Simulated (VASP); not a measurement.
# CsPbCl3 (Pm-3m) in VASP: a series of runs

CsPbCl3 is run at these levels: PBE-based screened hybrid with 5 % exact exchange, PBE-based screened hybrid with 20 % exact exchange, PBE-based screened hybrid with 50 % exact exchange; tasks: single point.

Program: VASP 6.6.1. These are calculated values, not measurements. Logs are shortened: lines on timing, memory, paths and dates and some standing lists are left out, and cuts for length are marked.

**1. The cell of the first run**

Symmetry: Pm-3m, No. 221, cubic system. Conventional cell: a = 5.605 Å, b = 5.605 Å, c = 5.605 Å, α = 90.00°, β = 90.00°, γ = 90.00°. Within 5.2 Å of Cs (site symmetry m-3m) lie 12 Cl at 3.96 Å and 8 Pb at 4.85 Å. Within 3.7 Å of Pb (site symmetry m-3m) lie 6 Cl at 2.80 Å. Cl (site symmetry 4/mmm) has 2 Pb at 2.80 Å within 3.7 Å.

**2. Single point, PBE-based screened hybrid with 5 % exact exchange**

Input file POSCAR:

```
CsPbCl3
1.0
    5.6050000000      0.0000000000      0.0000000000
    0.0000000000      5.6050000000      0.0000000000
    0.0000000000      0.0000000000      5.6050000000
Cs Pb Cl
1 1 3
Direct
    0.0000000000      0.0000000000      0.0000000000
    0.5000000000      0.5000000000      0.5000000000
    0.5000000000      0.5000000000      0.0000000000
    0.0000000000      0.5000000000      0.5000000000
    0.5000000000      0.0000000000      0.5000000000
```

Input file INCAR.step1:

```
PREC = Accurate
ENCUT = 520
EDIFF = 1E-5
ISMEAR = 0
SIGMA = 0.01
LREAL = F
LASPH = T
NELM = 100
ALGO = Normal
ISIF = 2
LWAVE = T
LCHARG = F
GGA = PE
NBANDS = 30
LUSENCCL = F
```

Input file INCAR.step2:

```
PREC = Accurate
ENCUT = 520
EDIFF = 1E-7
ISMEAR = 0
SIGMA = 0.01
LREAL = F
LASPH = T
NELM = 100
ALGO = Normal
ISIF = 2
LWAVE = F
LCHARG = F
GGA = PE
LHFCALC = T
AEXX = 0.05
HFSCREEN = 0.2078
PRECFOCK = Fast
ISTART = 1
NBANDS = 30
LUSENCCL = F
```

Input file KPOINTS:

```
Automatic mesh
0
Gamma
  4 4 4
```

Potentials or basis: VASP PAW PBE potentials, release 64 (Cs_sv, Pb_d, Cl).

Launch:

```sh
cat potpaw_PBE.64/Cs_sv/POTCAR potpaw_PBE.64/Pb_d/POTCAR potpaw_PBE.64/Cl/POTCAR > POTCAR
cp INCAR.step1 INCAR
mpirun -np 1 vasp_std > vasp.out
cp INCAR.step2 INCAR
mpirun -np 1 vasp_std > vasp.out
```

OUTCAR:

```text
PREC = Accurate
   ENCUT = 520
   EDIFF = 1E-7
   ISMEAR = 0
   LREAL = F
   LASPH = T
   NELM = 100
   ISIF = 2
   GGA = PE
   LHFCALC = T
   AEXX = 0.05
   HFSCREEN = 0.2078
   PRECFOCK = Fast
   ISTART = 1

 ion  position               nearest neighbor table
   1  0.000  0.000  0.000-
   2  0.500  0.500  0.500-   3 2.80   4 2.80   5 2.80   3 2.80   5 2.80   4 2.80
   3  0.500  0.500  0.000-   2 2.80   2 2.80
   4  0.000  0.500  0.500-   2 2.80   2 2.80
   5  0.500  0.000  0.500-   2 2.80   2 2.80

  LATTYP: Found a simple cubic cell.
 ALAT       =     5.6050000000

  Lattice vectors:

 A1 = (   5.6050000000,   0.0000000000,   0.0000000000)
 A2 = (   0.0000000000,   5.6050000000,   0.0000000000)
 A3 = (   0.0000000000,   0.0000000000,   5.6050000000)

Analysis of symmetry for initial positions (statically):
=====================================================================
 Subroutine PRICEL returns:
 Original cell was already a primitive cell.

 Routine SETGRP: Setting up the symmetry group for a
 simple cubic supercell.

 Subroutine GETGRP returns: Found 48 space group operations
 (whereof 48 operations were pure point group operations)
 out of a pool of 48 trial point group operations.

The static configuration has the point symmetry O_h .

Analysis of symmetry for dynamics (positions and initial velocities):
=====================================================================
 Subroutine PRICEL returns:
 Original cell was already a primitive cell.

 Routine SETGRP: Setting up the symmetry group for a
 simple cubic supercell.

 Subroutine GETGRP returns: Found 48 space group operations
 (whereof 48 operations were pure point group operations)
 out of a pool of 48 trial point group operations.

The dynamic configuration has the point symmetry O_h .

 Subroutine INISYM returns: Found 48 space group operations
 (whereof 48 operations are pure point group operations),
 and found     1 'primitive' translations

----------------------------------------------------------------------------------------

                                     Primitive cell

  volume of cell :     176.0868

  direct lattice vectors                    reciprocal lattice vectors
     5.605000000  0.000000000  0.000000000     0.178412132  0.000000000  0.000000000
     0.000000000  5.605000000  0.000000000     0.000000000  0.178412132  0.000000000
     0.000000000  0.000000000  5.605000000     0.000000000  0.000000000  0.178412132

  length of vectors
     5.605000000  5.605000000  5.605000000     0.178412132  0.178412132  0.178412132

  position of ions in fractional coordinates (direct lattice)
     0.000000000  0.000000000  0.000000000
     0.500000000  0.500000000  0.500000000
     0.500000000  0.500000000  0.000000000
     0.000000000  0.500000000  0.500000000
     0.500000000  0.000000000  0.500000000

  ion indices of the primitive-cell ions
   primitive index   ion index
                 1           1
                 2           2
                 3           3
                 4           4
                 5           5

----------------------------------------------------------------------------------------

 KPOINTS: Automatic mesh

Automatic generation of k-mesh.
 Grid dimensions read from file:
 generate k-points for:    4    4    4

 Generating k-lattice:

  Cartesian coordinates                     Fractional coordinates (reciprocal lattice)
     0.044603033  0.000000000  0.000000000     0.250000000  0.000000000  0.000000000
     0.000000000  0.044603033  0.000000000     0.000000000  0.250000000  0.000000000
     0.000000000  0.000000000  0.044603033     0.000000000  0.000000000  0.250000000

  Length of vectors
     0.044603033  0.044603033  0.044603033

  Shift w.r.t. Gamma in fractional coordinates (k-lattice)
     0.000000000  0.000000000  0.000000000

 Subroutine IBZKPT returns following result:
 ===========================================

 Found     10 irreducible k-points:

 Following reciprocal coordinates:
            Coordinates               Weight
  0.000000  0.000000  0.000000      1.000000
  0.250000  0.000000  0.000000      6.000000
  0.500000  0.000000  0.000000      3.000000
  0.250000  0.250000  0.000000     12.000000
  0.500000  0.250000  0.000000     12.000000
  0.500000  0.500000  0.000000      3.000000
  0.250000  0.250000  0.250000      8.000000
  0.500000  0.250000  0.250000     12.000000
  0.500000  0.500000  0.250000      6.000000
  0.500000  0.500000  0.500000      1.000000
   k-points           NKPTS =     10   k-points in BZ     NKDIM =     64   number of bands    NBANDS=     30
   number of dos      NEDOS =    301   number of ions     NIONS =      5
   total plane-waves  NPLWV =  74088
   dimension x,y,z NGX =    42 NGY =   42 NGZ =   42
   dimension x,y,z NGXF=    84 NGYF=   84 NGZF=   84
   ions per type =               1   1   3
   NGX,Y,Z   is equivalent  to a cutoff of  12.46, 12.46, 12.46 a.u.
   NGXF,Y,Z  is equivalent  to a cutoff of  24.91, 24.91, 24.91 a.u.
 SYSTEM =  unknown system
   PREC   = accura    normal or accurate (medium, high low for compatibility)
   ISTART =      1    job   : 0-new  1-cont  2-samecut
   ICHARG =      0    charge: 1-file 2-atom 10-const
   ISPIN  =      1    spin polarized calculation?
   LNONCOLLINEAR =      F non collinear calculations
   LSORBIT =      F    spin-orbit coupling
   LASPH  =      T    aspherical Exc in radial PAW
   ENCUT  =  520.0 eV  38.22 Ry    6.18 a.u.  10.42 10.42 10.42*2*pi/ulx,y,z
   NELM   =    100;   NELMIN=  2; NELMDL=  0     # of ELM steps
   EDIFF  = 0.1E-06   stopping-criterion for ELM
   LREAL  =      F    real-space projection
   EDIFFG = 0.1E-05   stopping-criterion for IOM
   NSW    =      0    number of steps for IOM
   IBRION =     -1    ionic relax: 0-MD 1-quasi-New 2-CG
   NFREE  =      0    steps in history (QN), initial steepest desc. (CG)
   ISIF   =      2    stress and relaxation
   ISYM   =      3    0-nonsym 1-usesym 2-fastsym
   POTIM  = 0.5000    time-step for ionic-motion
   TEBEG  =    0.0;   TEEND  =   0.0 temperature during run
   PSTRESS=    0.0 pullay stress
   NELECT =      44.0000    total number of electrons
   NUPDOWN=      -1.0000    fix difference up-down
   EMIN   =  10.00;   EMAX   =-10.00  energy-range for DOS
   EFERMI =   0.00;   METHOD = LEGACY
   ISMEAR =     0;   SIGMA  =   0.01  broadening in eV -4-tet -1-fermi 0-gaus
   EFERMI_NEDOS =   21; number of points for ismear=-14 and -15
   IALGO  =     38    algorithm
   IMIX   =      1    mixing-type and parameters
     AMIX     =   0.40;   BMIX     =  1.00
     AMIX_MAG =   1.60;   BMIX_MAG =  1.00
  volume/ion in A,a.u.               =      35.22       237.66
  Fermi-wavevector in a.u.,A,eV,Ry     =   1.031138  1.948568 14.466333  1.063245
  Thomas-Fermi vector in A             =   2.165271
   LORBIT       =      0    0 simple, 1 ext, 2 COOP (PROOUT), +10 PAW based schemes
   GGA     = PE    functional components
   LHFCALC =     T    Hartree Fock is set to
   PRECFOCK=fast      Normal, Fast or Accurate (Low or Medium for compatibility)
   ENCUT4O =  -1.0   cutoff for four orbital integrals eV
   NKREDX  =     1    reduce k-point grid by
   NKREDY  =     1    reduce k-point grid by
   NKREDZ  =     1    reduce k-point grid by
   AEXX    =    0.0500 exact exchange contribution
   HFSCREEN=    0.2078 screening length (either q_TF or 0.3 A-1)
   HFSCREENC=   0.2078 screening length for correlation (either q_TF or 0.3 A-1)
   ENCUTFOCK=  -1.0 apply spherical cutoff to Coloumb kernel
   IVDW    =     0    specifies the selected vdW correction
   LEPSILON=     F    determine dielectric tensor
   LRPA    =     F    only Hartree local field effects (RPA)
 non-spin polarized calculation
 Gauss-broadening in eV      SIGMA  =   0.01
  energy-cutoff  :      520.00
  volume of cell :      176.09
 maximum number of plane-waves:      4780
 NGX is ok and might be reduce to    42
  NGX = 24; NGY = 24; NGZ = 24

 number of electron      44.0000004 magnetization

 Free energy of the ion-electron system (eV)
  ---------------------------------------------------
  ext. energy  EPLUGINS =         0.00000000
  ---------------------------------------------------
  free energy    TOTEN  =       -18.13088530 eV

  energy without entropy =      -18.13088530  energy(sigma->0) =      -18.13088530

 E-fermi :   1.8341     XC(G=0):  -7.5639

 val. band max:        1.7300220299   @ k =   0.5000   0.5000   0.5000
 cond. band min:       3.7940130617   @ k =   0.5000   0.5000   0.5000
 fundamental gap:      2.0639910317
 Fermi energy:         1.8340614170

 k-point     1 :       0.0000    0.0000    0.0000
  band No.  band energies     occupation
      1     -19.9921      2.00000
      2     -15.4445      2.00000
      3     -15.4445      2.00000
      4     -15.1894      2.00000
      5     -15.1894      2.00000
      6     -15.1894      2.00000
[... 22 lines left out ...]
     29       8.1099      0.00000
     30       8.1099      0.00000

 k-point     2 :       0.2500    0.0000    0.0000
  band No.  band energies     occupation
      1     -19.9909      2.00000
      2     -15.4444      2.00000
      3     -15.3915      2.00000
      4     -15.1902      2.00000
      5     -15.1902      2.00000
      6     -15.1894      2.00000
[... 22 lines left out ...]
     29       7.2858      0.00000
     30       8.2307      0.00000

 k-point     3 :       0.5000    0.0000    0.0000
  band No.  band energies     occupation
      1     -19.9898      2.00000
      2     -15.4443      2.00000
      3     -15.3363      2.00000
      4     -15.1910      2.00000
      5     -15.1910      2.00000
      6     -15.1894      2.00000
[... 220 lines left out ...]
     29       7.6999      0.00000
     30       8.1081      0.00000

 k-point    10 :       0.5000    0.5000    0.5000
  band No.  band energies     occupation
      1     -19.9863      2.00000
      2     -15.2614      2.00000
      3     -15.2614      2.00000
      4     -15.1926      2.00000
      5     -15.1926      2.00000
      6     -15.1926      2.00000
[... 22 lines left out ...]
     29       7.4530      0.00000
     30       8.6679      0.00000

------------------------ aborting loop because EDIFF is reached ----------------------------------------

  FORCE on cell =-STRESS in cart. coord.  units (eV):
  Direction    XX          YY          ZZ          XY          YZ          ZX
  --------------------------------------------------------------------------------------
  -------------------------------------------------------------------------------------
  Total        1.8879096      1.8879096      1.8879096      0.0000000      0.0000000     -0.0000000
  in kB       17.1776964     17.1776964     17.1776964      0.0000000      0.0000000     -0.0000000
  external PRESSURE =      17.1776964 kB  Pullay stress =       0.0000000 kB

 VOLUME and BASIS-vectors are now :
 -----------------------------------------------------------------------------
  energy-cutoff  :      520.00
  volume of cell :      176.09
      direct lattice vectors                 reciprocal lattice vectors
     5.605000000  0.000000000  0.000000000     0.178412132  0.000000000  0.000000000
     0.000000000  5.605000000  0.000000000     0.000000000  0.178412132  0.000000000
     0.000000000  0.000000000  5.605000000     0.000000000  0.000000000  0.178412132

 POSITION                                       TOTAL-FORCE (eV/Angst)
 -----------------------------------------------------------------------------------
      0.00000      0.00000      0.00000         0.000000      0.000000      0.000000
      2.80250      2.80250      2.80250         0.000000      0.000000      0.000000
      2.80250      2.80250      0.00000         0.000000      0.000000      0.000000
      0.00000      2.80250      2.80250         0.000000      0.000000      0.000000
      2.80250      0.00000      2.80250         0.000000      0.000000      0.000000
 -----------------------------------------------------------------------------------
    total drift:                               -0.000017      0.000010     -0.000014

  FREE ENERGIE OF THE ION-ELECTRON SYSTEM (eV)
  ---------------------------------------------------
  free  energy   TOTEN  =       -18.1308853022 eV

  energy  without entropy=      -18.1308853022  energy(sigma->0) =      -18.13088530
```

It took 20 min on 1 × NVIDIA H100 80GB with 1 thread of AMD EPYC 7R13 (Zen 3), shared host; peak memory 1.3 GiB.

Results:

* Free energy: -18.1309 eV
* Pressure: 1.7 GPa
* Band gap on the k mesh: 2.06 eV

Caveat: the PAW data sets were made with another functional, which shifts forces and pressure a little; spin-orbit coupling is left out, which moves the levels of the heavy elements.

**3. Single point, PBE-based screened hybrid with 20 % exact exchange**

POSCAR is that of step 2.

Input file INCAR.step1:

```
SYSTEM = CsPbCl3
PREC = Accurate
ENCUT = 520
EDIFF = 1E-5
ISMEAR = 0
SIGMA = 0.01
LREAL = .False.
LASPH = .True.
NELM = 80
ALGO = Normal
ISIF = 2
LWAVE = .True.
LCHARG = .False.
NBANDS = 30
GGA = PE
LUSENCCL = .False.
```

Input file INCAR.step2:

```
SYSTEM = CsPbCl3
PREC = Accurate
ENCUT = 520
EDIFF = 1E-7
ISMEAR = 0
SIGMA = 0.01
LREAL = .False.
LASPH = .True.
NELM = 80
ALGO = Normal
ISIF = 2
LWAVE = .False.
LCHARG = .False.
GGA = PE
LHFCALC = .True.
AEXX = 0.2
HFSCREEN = 0.2078
PRECFOCK = Fast
NBANDS = 30
ISTART = 1
LUSENCCL = .False.
```

Input file KPOINTS:

```
regular mesh
0
Gamma
  4 4 4
  0 0 0
```

Potentials or basis: VASP PAW PBE potentials, release 64 (Cs_sv, Pb_d, Cl).

Launch:

```sh
cat potpaw_PBE.64/Cs_sv/POTCAR potpaw_PBE.64/Pb_d/POTCAR potpaw_PBE.64/Cl/POTCAR > POTCAR
cp INCAR.step1 INCAR
mpirun -np 1 vasp_std > vasp.out
cp INCAR.step2 INCAR
mpirun -np 1 vasp_std > vasp.out
```

Run time: 23 min. Hardware: 1 × NVIDIA H100 80GB with 1 thread of AMD EPYC 7R13 (Zen 3), shared host; peak memory 1.3 GiB.

The run converged. Its results:

- Free energy: -20.1395 eV
- Pressure: 1.5 GPa
- Band gap on the k mesh: 2.46 eV

Levels at points of the mesh, in eV from the valence-band top:
```
           k point  band 19  band 20  band 21  band 22  band 23  band 24  band 25  band 26
(0.00, 0.00, 0.00)    -3.13    -3.00    -3.00    -3.00     3.90     4.85     4.85     5.82
(0.50, 0.00, 0.00)    -3.23    -3.12    -3.12    -1.91     3.60     5.29     5.81     6.04
(0.50, 0.50, 0.00)    -3.32    -3.17    -2.68    -0.92     3.07     3.07     5.62     6.04
(0.50, 0.50, 0.50)    -2.67    -2.67    -2.67     0.00     2.46     2.46     2.46     5.72
```

Caveat: the PAW data sets were made with another functional, which shifts forces and pressure a little; spin-orbit coupling is left out, which moves the levels of the heavy elements. A k mesh can miss the band edges.

**4. Single point, PBE-based screened hybrid with 50 % exact exchange**

POSCAR is that of step 3.

Input file INCAR.step1:

```
  PREC = Accurate
  ENCUT = 520
  EDIFF = 1E-5
  ISMEAR = 0
  SIGMA = 0.01
  LREAL = F
  LASPH = T
  NELM = 100
  ALGO = Normal
  ISIF = 2
  LWAVE = T
  NBANDS = 30
  GGA = PE
  LUSENCCL = F
```

Input file INCAR.step2:

```
  PREC = Accurate
  ENCUT = 520
  EDIFF = 1E-6
  ISMEAR = 0
  SIGMA = 0.01
  LREAL = F
  LASPH = T
  NELM = 100
  ALGO = Normal
  ISIF = 2
  LWAVE = F
  LCHARG = T
  GGA = PE
  LHFCALC = T
  AEXX = 0.5
  HFSCREEN = 0.2078
  PRECFOCK = Fast
  LELF = T
  LVHAR = T
  NBANDS = 30
  ISTART = 1
  LUSENCCL = F
```

Input file KPOINTS:

```
Automatic mesh
0
Gamma
  4 4 4
```

Launch:

```sh
cat potpaw_PBE.64/Cs_sv/POTCAR potpaw_PBE.64/Pb_d/POTCAR potpaw_PBE.64/Cl/POTCAR > POTCAR
cp INCAR.step1 INCAR
mpirun -np 1 vasp_std > vasp.out
cp INCAR.step2 INCAR
mpirun -np 1 vasp_std > vasp.out
```

Wall time 22 min (1 × NVIDIA H100 80GB with 1 thread of AMD EPYC 7R13 (Zen 3), shared host); peak memory 1.3 GiB.

It converged, with:

* Free energy: -24.3747 eV
* Pressure: 1.0 GPa
* Band gap on the k mesh: 3.32 eV

Levels at points of the mesh, in eV from the valence-band top:
| k point | band 19 | band 20 | band 21 | band 22 | band 23 | band 24 | band 25 | band 26 |
| --- | --- | --- | --- | --- | --- | --- | --- | --- |
| (0.00, 0.00, 0.00) | -3.84 | -3.68 | -3.68 | -3.68 | 4.79 | 5.74 | 5.74 | 6.77 |
| (0.50, 0.00, 0.00) | -3.95 | -3.82 | -3.82 | -2.24 | 4.53 | 6.22 | 6.75 | 7.10 |
| (0.50, 0.50, 0.00) | -4.04 | -3.82 | -3.36 | -1.07 | 3.97 | 3.97 | 6.68 | 7.06 |
| (0.50, 0.50, 0.50) | -3.35 | -3.35 | -3.35 | 0.00 | 3.32 | 3.32 | 3.32 | 6.66 |

Caveat: the PAW data sets were made with another functional, which shifts forces and pressure a little; spin-orbit coupling is left out, which moves the levels of the heavy elements.

**5. The runs side by side**

```csv
level,share of exact exchange,gap on the mesh (eV),pressure (GPa)
PBE-based screened hybrid with 5 % exact exchange,0.05,2.06,1.7
PBE-based screened hybrid with 20 % exact exchange,0.2,2.46,1.5
PBE-based screened hybrid with 50 % exact exchange,0.5,3.32,1.0
```

Alike in all rows: task single point; potentials or basis VASP PAW PBE potentials, release 64 (Cs_sv, Pb_d, Cl); no spin polarisation; cell as given; k mesh 4 × 4 × 4; cutoff (eV) 520; smearing gaussian 0.01 eV.

On the cell as given the gap runs from 2.06 eV (PBE-based screened hybrid with 5 % exact exchange) to 3.32 eV (PBE-based screened hybrid with 50 % exact exchange). The pressure there spans 1.0 GPa (PBE-based screened hybrid with 50 % exact exchange) to 1.7 GPa (PBE-based screened hybrid with 5 % exact exchange); a positive pressure means that this level wants a larger cell, a negative one a smaller.

Caveats: the PAW data sets were made with another functional, which shifts forces and pressure a little; spin-orbit coupling is left out, which moves the levels of the heavy elements.

Absolute energies hang on the potentials; compare differences alone.
